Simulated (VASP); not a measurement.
# B17SeN17 (a cell with a defect) in VASP: a series of runs

Runs on B17SeN17 (a cell with a defect). Level: PBE. Tasks: relaxation of the atoms.

All numbers are computed with VASP 6.6.1; they aren't measurements. Logs are shortened: lines on timing, memory, paths and dates and some standing lists are left out, and cuts for length are marked.

## (1) The cell of the first run

The cell holds a defect, 35 atoms: a = 7.465 Å, b = 7.465 Å, c = 6.495 Å, α = 90.00°, β = 90.00°, γ = 120.00°.

## (2) Relaxation of the atoms, PBE

INCAR reads:

```
SYSTEM = B17SeN17
PREC     = Accurate       ! precision mode
ENCUT    = 520            ! plane-wave cutoff, eV
EDIFF    = 1E-6           ! SCF threshold, eV
ISMEAR   = -1             ! smearing method
SIGMA    = 0.01           ! smearing width, eV
LREAL    = Auto         
LASPH    = .True.         ! aspherical terms in the spheres
NELM     = 60             ! most SCF steps
ALGO     = Normal         ! electronic algorithm
ISIF     = 2              ! what is computed and relaxed
LWAVE    = .False.        ! write WAVECAR
LCHARG   = .False.        ! write CHGCAR
GGA      = PE             ! functional
IBRION   = 2              ! ionic algorithm
NSW      = 100            ! ionic steps
EDIFFG   = -0.03          ! ionic threshold
NELECT   = 144.0
```

KPOINTS reads:

```
Automatic mesh
0
Gamma
  1 1 1
  0.25 0.25 0.25
```

POSCAR reads:

```
B17SeN17
1.0
    7.4650312800      0.0000000000      0.0000000000
   -3.7325156400      6.4649067300      0.0000000000
    0.0000000000      0.0000000000      6.4954828800
B N Se
17 17 1
Direct
    0.1111111100      0.2222222200      0.2500000000
    0.2222222200      0.1111111100      0.7500000000
    0.1111111100      0.5555555600      0.2500000000
    0.2222222200      0.4444444400      0.7500000000
    0.1111111100      0.8888888900      0.2500000000
    0.2222222200      0.7777777800      0.7500000000
    0.4444444400      0.2222222200      0.2500000000
    0.5555555600      0.1111111100      0.7500000000
    0.4444444400      0.5555555600      0.2500000000
    0.4444444400      0.8888888900      0.2500000000
    0.5555555600      0.7777777800      0.7500000000
    0.7777777800      0.2222222200      0.2500000000
    0.8888888900      0.1111111100      0.7500000000
    0.7777777800      0.5555555600      0.2500000000
    0.8888888900      0.4444444400      0.7500000000
    0.7777777800      0.8888888900      0.2500000000
    0.8888888900      0.7777777800      0.7500000000
    0.1111111100      0.2222222200      0.7500000000
    0.2222222200      0.1111111100      0.2500000000
    0.1111111100      0.5555555600      0.7500000000
    0.2222222200      0.4444444400      0.2500000000
    0.1111111100      0.8888888900      0.7500000000
    0.2222222200      0.7777777800      0.2500000000
    0.5555555600      0.1111111100      0.2500000000
    0.4444444400      0.5555555600      0.7500000000
    0.5555555600      0.4444444400      0.2500000000
    0.4444444400      0.8888888900      0.7500000000
    0.5555555600      0.7777777800      0.2500000000
    0.7777777800      0.2222222200      0.7500000000
    0.8888888900      0.1111111100      0.2500000000
    0.7777777800      0.5555555600      0.7500000000
    0.8888888900      0.4444444400      0.2500000000
    0.7777777800      0.8888888900      0.7500000000
    0.8888888900      0.7777777800      0.2500000000
    0.4444444400      0.2222222200      0.7500000000
```

Potentials or basis: VASP PAW PBE potentials, release 64 (B, N, Se).

Launch:

```sh
> cat potpaw_PBE.64/B/POTCAR potpaw_PBE.64/N/POTCAR potpaw_PBE.64/Se/POTCAR > POTCAR
> mpirun -np 1 vasp_std > vasp.out
```

OUTCAR:

```text
SYSTEM = B17SeN17
   PREC = Accurate
   ENCUT = 520
   EDIFF = 1E-6
   ISMEAR = -1
   LREAL = Auto
   LASPH = .True.
   NELM = 60
   ISIF = 2
   GGA = PE
   IBRION = 2
   NSW = 100
   EDIFFG = -0.03
   NELECT = 144.0

 ion  position               nearest neighbor table
   1  0.111  0.222  0.250-  19 1.44  30 1.44  21 1.44
   2  0.222  0.111  0.750-  18 1.44  35 1.44  22 1.44
   3  0.111  0.556  0.250-  32 1.44  23 1.44  21 1.44
   4  0.222  0.444  0.750-  25 1.44  18 1.44  20 1.44
   5  0.111  0.889  0.250-  23 1.44  34 1.44  19 1.44
   6  0.222  0.778  0.750-  22 1.44  27 1.44  20 1.44
[... 16 lines left out ...]
  23  0.222  0.778  0.250-   5 1.44  10 1.44   3 1.44
  24  0.556  0.111  0.250-  12 1.44  10 1.44   7 1.44
  25  0.444  0.556  0.750-   4 1.44  11 1.44
  26  0.556  0.444  0.250-  14 1.44   7 1.44   9 1.44
  27  0.444  0.889  0.750-   6 1.44   8 1.44  11 1.44
  28  0.556  0.778  0.250-  16 1.44   9 1.44  10 1.44
  29  0.778  0.222  0.750-  13 1.44   8 1.44  15 1.44
  30  0.889  0.111  0.250-  12 1.44   1 1.44  16 1.44
  31  0.778  0.556  0.750-  17 1.44  15 1.44
  32  0.889  0.444  0.250-   3 1.44  12 1.44  14 1.44
  33  0.778  0.889  0.750-  17 1.44  11 1.44  13 1.44
  34  0.889  0.778  0.250-  16 1.44   5 1.44  14 1.44
  35  0.444  0.222  0.750-   2 1.44   8 1.44

  LATTYP: Found a hexagonal cell.
 ALAT       =     7.4650312800
 C/A-ratio  =     0.8701213212

  Lattice vectors:

 A1 = (   7.4650312800,   0.0000000000,   0.0000000000)
 A2 = (  -3.7325156400,   6.4649067300,   0.0000000000)
 A3 = (   0.0000000000,   0.0000000000,   6.4954828800)

Analysis of symmetry for initial positions (statically):
=====================================================================
 Subroutine PRICEL returns:
 Original cell was already a primitive cell.

 Routine SETGRP: Setting up the symmetry group for a
 hexagonal supercell.

 Subroutine GETGRP returns: Found  4 space group operations
 (whereof  1 operations were pure point group operations)
 out of a pool of 24 trial point group operations.

The static configuration has the point symmetry C_1 .
 The point group associated with its full space group is C_2v.

Analysis of symmetry for dynamics (positions and initial velocities):
=====================================================================
 Subroutine PRICEL returns:
 Original cell was already a primitive cell.

 Routine SETGRP: Setting up the symmetry group for a
 hexagonal supercell.

 Subroutine GETGRP returns: Found  4 space group operations
 (whereof  1 operations were pure point group operations)
 out of a pool of 24 trial point group operations.

The dynamic configuration has the point symmetry C_1 .
 The point group associated with its full space group is C_2v.

 Subroutine INISYM returns: Found  4 space group operations
 (whereof  1 operations are pure point group operations),
 and found     1 'primitive' translations

----------------------------------------------------------------------------------------

                                     Primitive cell

  volume of cell :     313.4768

  direct lattice vectors                    reciprocal lattice vectors
     7.465031280  0.000000000  0.000000000     0.133957912  0.077340636  0.000000000
    -3.732515640  6.464906730  0.000000000     0.000000000  0.154681273  0.000000000
     0.000000000  0.000000000  6.495482880     0.000000000  0.000000000  0.153953142

  length of vectors
     7.465031280  7.465031281  6.495482880     0.154681273  0.154681273  0.153953142

  position of ions in fractional coordinates (direct lattice)
     0.111111110  0.222222220  0.250000000
     0.222222220  0.111111110  0.750000000
     0.111111110  0.555555560  0.250000000
     0.222222220  0.444444440  0.750000000
     0.111111110  0.888888890  0.250000000
     0.222222220  0.777777780  0.750000000
[... 27 lines left out ...]
     0.888888890  0.777777780  0.250000000
     0.444444440  0.222222220  0.750000000

  ion indices of the primitive-cell ions
   primitive index   ion index
                 1           1
                 2           2
                 3           3
                 4           4
                 5           5
                 6           6
[... 27 lines left out ...]
                34          34
                35          35

----------------------------------------------------------------------------------------

 KPOINTS: Automatic mesh

Automatic generation of k-mesh.
 Grid dimensions read from file:
 generate k-points for:    1    1    1

 Generating k-lattice:

  Cartesian coordinates                     Fractional coordinates (reciprocal lattice)
     0.133957912  0.077340636  0.000000000     1.000000000  0.000000000  0.000000000
     0.000000000  0.154681273  0.000000000     0.000000000  1.000000000  0.000000000
     0.000000000  0.000000000  0.153953142     0.000000000  0.000000000  1.000000000

  Length of vectors
     0.154681273  0.154681273  0.153953142

  Shift w.r.t. Gamma in fractional coordinates (k-lattice)
     0.250000000  0.250000000  0.250000000

 Subroutine IBZKPT returns following result:
 ===========================================

 Found      2 irreducible k-points:

 Following reciprocal coordinates:
            Coordinates               Weight
  0.250000  0.250000  0.250000      8.000000
  0.500000  0.250000  0.250000      4.000000
   k-points           NKPTS =      2   k-points in BZ     NKDIM =      2   number of bands    NBANDS=     90
   number of dos      NEDOS =    301   number of ions     NIONS =     35
   total plane-waves  NPLWV = 150528
   dimension x,y,z NGX =    56 NGY =   56 NGZ =   48
   dimension x,y,z NGXF=   112 NGYF=  112 NGZF=   96
   ions per type =              17  17   1
   NGX,Y,Z   is equivalent  to a cutoff of  12.47, 12.47, 12.29 a.u.
   NGXF,Y,Z  is equivalent  to a cutoff of  24.94, 24.94, 24.57 a.u.
 SYSTEM =  B17SeN17
   PREC   = accura    normal or accurate (medium, high low for compatibility)
   ISTART =      0    job   : 0-new  1-cont  2-samecut
   ICHARG =      2    charge: 1-file 2-atom 10-const
   ISPIN  =      1    spin polarized calculation?
   LNONCOLLINEAR =      F non collinear calculations
   LSORBIT =      F    spin-orbit coupling
   LASPH  =      T    aspherical Exc in radial PAW
   ENCUT  =  520.0 eV  38.22 Ry    6.18 a.u.  13.88 13.88 12.08*2*pi/ulx,y,z
   NELM   =     60;   NELMIN=  2; NELMDL= -5     # of ELM steps
   EDIFF  = 0.1E-05   stopping-criterion for ELM
   LREAL  =      T    real-space projection
   EDIFFG = -.3E-01   stopping-criterion for IOM
   NSW    =    100    number of steps for IOM
   IBRION =      2    ionic relax: 0-MD 1-quasi-New 2-CG
   NFREE  =      1    steps in history (QN), initial steepest desc. (CG)
   ISIF   =      2    stress and relaxation
   ISYM   =      2    0-nonsym 1-usesym 2-fastsym
   POTIM  = 0.5000    time-step for ionic-motion
   TEBEG  =    0.0;   TEEND  =   0.0 temperature during run
   PSTRESS=    0.0 pullay stress
   NELECT =     144.0000    total number of electrons
   NUPDOWN=      -1.0000    fix difference up-down
   EMIN   =  10.00;   EMAX   =-10.00  energy-range for DOS
   EFERMI =   0.00;   METHOD = LEGACY
   ISMEAR =    -1;   SIGMA  =   0.01  broadening in eV -4-tet -1-fermi 0-gaus
   EFERMI_NEDOS =   21; number of points for ismear=-14 and -15
   IALGO  =     38    algorithm
   IMIX   =      4    mixing-type and parameters
     AMIX     =   0.40;   BMIX     =  1.00
     AMIX_MAG =   1.60;   BMIX_MAG =  1.00
  volume/ion in A,a.u.               =       8.96        60.44
  Fermi-wavevector in a.u.,A,eV,Ry     =   1.263166  2.387038 21.709310  1.595589
  Thomas-Fermi vector in A             =   2.396537
   LORBIT       =      0    0 simple, 1 ext, 2 COOP (PROOUT), +10 PAW based schemes
   GGA     = PE    functional components
   LHFCALC =     F    Hartree Fock is set to
   AEXX    =    0.0000 exact exchange contribution
   IVDW    =     0    specifies the selected vdW correction
   LEPSILON=     F    determine dielectric tensor
   LRPA    =     F    only Hartree local field effects (RPA)
 conjugate gradient relaxation of ions
 non-spin polarized calculation
  energy-cutoff  :      520.00
  volume of cell :      313.48
 maximum number of plane-waves:      8452
 NGX is ok and might be reduce to    56
   NGX = 27   NGY = 27   NGZ = 25

--------------------------------------- Ionic step        1  -------------------------------------------

 number of electron     144.0000000 magnetization

 Free energy of the ion-electron system (eV)
  ---------------------------------------------------
  ext. energy  EPLUGINS =         0.00000000
  ---------------------------------------------------
  free energy    TOTEN  =      -274.78992099 eV

  energy without entropy =     -274.78992099  energy(sigma->0) =     -274.78992099

------------------------ aborting loop because EDIFF is reached ----------------------------------------

  FORCE on cell =-STRESS in cart. coord.  units (eV):
  Direction    XX          YY          ZZ          XY          YZ          ZX
  --------------------------------------------------------------------------------------
  -------------------------------------------------------------------------------------
  Total      112.8762110     67.6802579     21.6636721      0.0000000      0.0000000      0.0000000
  in kB      576.9094689    345.9132910    110.7228661      0.0000000      0.0000000      0.0000000
  external PRESSURE =     344.5152087 kB  Pullay stress =       0.0000000 kB
[... 188 lines left out ...]
  FREE ENERGIE OF THE ION-ELECTRON SYSTEM (eV)
  ---------------------------------------------------
  free  energy   TOTEN  =      -268.7009601656 eV

  energy  without entropy=     -268.6995160075  energy(sigma->0) =     -268.70023809

[... ionic steps 4 to 59 ...]

--------------------------------------- Ionic step       60  -------------------------------------------

 number of electron     143.9999998 magnetization

------------------------ aborting loop because EDIFF is reached ----------------------------------------
[... 133 lines left out ...]
--------------------------------------- Ionic step       62  -------------------------------------------

 number of electron     143.9999998 magnetization

 Free energy of the ion-electron system (eV)
  ---------------------------------------------------
  ext. energy  EPLUGINS =         0.00000000
  ---------------------------------------------------
  free energy    TOTEN  =      -283.91338302 eV

  energy without entropy =     -283.91338230  energy(sigma->0) =     -283.91338266

 E-fermi :   6.3432     XC(G=0): -10.4067

 val. band max:        6.2188964178   @ k =   0.5000   0.2500   0.2500
 cond. band min:       6.4674843711   @ k =   0.5000   0.2500   0.2500
 fundamental gap:      0.2485879534
 Fermi energy:         6.3431694652

 k-point     1 :       0.2500    0.2500    0.2500
  band No.  band energies     occupation
      1     -15.3668      2.00000
      2     -14.8742      2.00000
      3     -14.8067      2.00000
      4     -14.2946      2.00000
      5     -13.8918      2.00000
      6     -13.4593      2.00000
[... 76 lines left out ...]
     83       9.3653      0.00000
     84       9.8352      0.00000

 k-point     2 :       0.5000    0.2500    0.2500
  band No.  band energies     occupation
      1     -15.3667      2.00000
      2     -14.8671      2.00000
      3     -14.8138      2.00000
      4     -14.3210      2.00000
      5     -13.8262      2.00000
      6     -13.4680      2.00000
[... 76 lines left out ...]
     83       9.6211      0.00000
     84       9.8160      0.00000
 [bands above 84 left out]

------------------------ aborting loop because EDIFF is reached ----------------------------------------

  FORCE on cell =-STRESS in cart. coord.  units (eV):
  Direction    XX          YY          ZZ          XY          YZ          ZX
  --------------------------------------------------------------------------------------
  -------------------------------------------------------------------------------------
  Total       75.9256646     55.8756061     21.8049091      0.0000000      0.0000000      0.0000000
  in kB      388.0555030    285.5798041    111.4447271      0.0000000      0.0000000      0.0000000
  external PRESSURE =     261.6933448 kB  Pullay stress =       0.0000000 kB
[... 50 lines left out ...]
  FREE ENERGIE OF THE ION-ELECTRON SYSTEM (eV)
  ---------------------------------------------------
  free  energy   TOTEN  =      -283.9133830162 eV

  energy  without entropy=     -283.9133822979  energy(sigma->0) =     -283.91338266

 reached required accuracy - stopping structural energy minimisation
```

Run time: 61 min. Hardware: 1 thread of Intel Xeon Platinum 8259CL at 2.50GHz (Skylake/Cascade Lake), shared host; peak memory 0.44 GiB.

Results:

```yaml
Free_energy: -283.9134 eV
Energy_gained_by_relaxing: 260.7 meV/atom
Ionic_steps: 62
Largest_force_after_relaxing: 0.021 eV/Å
```

Forces on the atoms (eV/Å):
```
B   -0.005  0.004  0.000
B    0.002 -0.013  0.000
B    0.000  0.004  0.000
B   -0.005  0.002  0.000
B   -0.004  0.003  0.000
B    0.000 -0.017  0.000
B    0.000  0.015  0.000
B   -0.002 -0.013  0.000
B    0.004  0.008  0.000
B    0.004  0.003  0.000
B    0.004 -0.007  0.000
B    0.005  0.004  0.000
B    0.000 -0.003  0.000
B   -0.004  0.008  0.000
B    0.005  0.002  0.000
B    0.000  0.006  0.000
B   -0.004 -0.007  0.000
N    0.004 -0.003  0.000
N   -0.002  0.001  0.000
N    0.000 -0.015  0.000
N    0.002  0.003  0.000
N    0.016 -0.005  0.000
N    0.000  0.013  0.000
N    0.002  0.001  0.000
N   -0.009 -0.004  0.000
N    0.000  0.007  0.000
N   -0.016 -0.005  0.000
N   -0.015  0.002  0.000
N   -0.004 -0.003  0.000
N    0.000  0.021  0.000
N    0.009 -0.004  0.000
N   -0.002  0.003  0.000
N    0.000 -0.010  0.000
N    0.015  0.002  0.000
Se   0.000 -0.009  0.000
```

Step by step:
```csv
step,energy change (eV),largest force (eV/Å),pressure (GPa)
1,0.0000,29.7636,34.45
3,6.0890,10.4015,34.49
5,-6.0477,9.7681,28.57
7,-7.9983,4.2758,27.71
9,-5.8883,10.7520,30.66
11,-8.8829,1.2494,27.22
13,-8.9527,0.5995,27.17
15,-8.9796,0.4511,27.04
17,-8.9917,0.3568,27.05
19,-8.9957,0.2037,27.17
21,-8.9972,0.0841,27.17
23,-8.9977,0.0346,27.16
25,-8.9980,0.2121,27.24
27,-8.9988,0.1286,27.20
29,-8.9999,0.1416,27.21
31,-9.0022,0.2288,27.22
33,-9.0042,0.1863,27.21
35,-9.0110,0.2258,27.17
37,-9.0149,0.5421,27.11
39,-9.0223,0.4245,27.05
41,-9.0297,0.4873,26.78
43,-9.0387,0.3489,26.80
45,-9.0517,0.3924,26.57
47,-9.0719,0.4110,26.45
49,-9.0939,0.5624,26.36
51,-9.1097,0.3363,26.21
53,-9.1203,0.2209,26.18
55,-9.1222,0.0686,26.19
57,-9.1227,0.0647,26.18
59,-9.1231,0.0428,26.16
61,-9.1233,0.0513,26.16
62,-9.1235,0.0207,26.17
```

Final structure:
```yaml
crystal:
  lattice:
    - [7.46503, 0.00000, 0.00000]
    - [-3.73252, 6.46491, 0.00000]
    - [0.00000, 0.00000, 6.49548]
  atoms:
    - { symbol: B, position: [0.13615, 0.27152, 0.25000] }
    - { symbol: B, position: [0.17530, 0.04931, 0.75000] }
    - { symbol: B, position: [0.13579, 0.60491, 0.25000] }
    - { symbol: B, position: [0.19323, 0.39329, 0.75000] }
    - { symbol: B, position: [0.13609, 0.93886, 0.25000] }
    - { symbol: B, position: [0.19624, 0.72581, 0.75000] }
    - { symbol: B, position: [0.46944, 0.27221, 0.25000] }
    - { symbol: B, position: [0.54068, 0.04931, 0.75000] }
    - { symbol: B, position: [0.46944, 0.60446, 0.25000] }
    - { symbol: B, position: [0.46944, 0.93886, 0.25000] }
    - { symbol: B, position: [0.52353, 0.71488, 0.75000] }
    - { symbol: B, position: [0.80204, 0.27152, 0.25000] }
    - { symbol: B, position: [0.85817, 0.04968, 0.75000] }
    - { symbol: B, position: [0.80169, 0.60446, 0.25000] }
    - { symbol: B, position: [0.86672, 0.39329, 0.75000] }
    - { symbol: B, position: [0.80228, 0.93789, 0.25000] }
    - { symbol: B, position: [0.85802, 0.71488, 0.75000] }
    - { symbol: N, position: [0.07408, 0.16581, 0.75000] }
    - { symbol: N, position: [0.24605, 0.15990, 0.25000] }
    - { symbol: N, position: [0.08559, 0.50451, 0.75000] }
    - { symbol: N, position: [0.24660, 0.49334, 0.25000] }
    - { symbol: N, position: [0.08122, 0.83275, 0.75000] }
    - { symbol: N, position: [0.24657, 0.82647, 0.25000] }
    - { symbol: N, position: [0.58052, 0.15990, 0.25000] }
    - { symbol: N, position: [0.40468, 0.50464, 0.75000] }
    - { symbol: N, position: [0.58040, 0.49414, 0.25000] }
    - { symbol: N, position: [0.41820, 0.83275, 0.75000] }
    - { symbol: N, position: [0.58011, 0.82668, 0.25000] }
    - { symbol: N, position: [0.75840, 0.16581, 0.75000] }
    - { symbol: N, position: [0.91326, 0.15986, 0.25000] }
    - { symbol: N, position: [0.76662, 0.50464, 0.75000] }
    - { symbol: N, position: [0.91341, 0.49334, 0.25000] }
    - { symbol: N, position: [0.74784, 0.82900, 0.75000] }
    - { symbol: N, position: [0.91324, 0.82668, 0.25000] }
    - { symbol: Se, position: [0.45342, 0.24018, 0.75000] }
```

Levels at points of the mesh, in eV from the Fermi level:
```csv
k point,band 68,band 69,band 70,band 71,band 72,band 73,band 74,band 75,band 76,band 77
"(0.25, 0.25, 0.25)",-3.70,-3.57,-2.76,-2.25,-0.35,0.19,0.72,0.87,1.31,1.63
```

Caveat: the cell carries a net charge on a neutralising background, which shifts energy and pressure; the cell is charged against a uniform background, so pressure and absolute levels hang on convention.

(Part 1 of 2 ends here.)
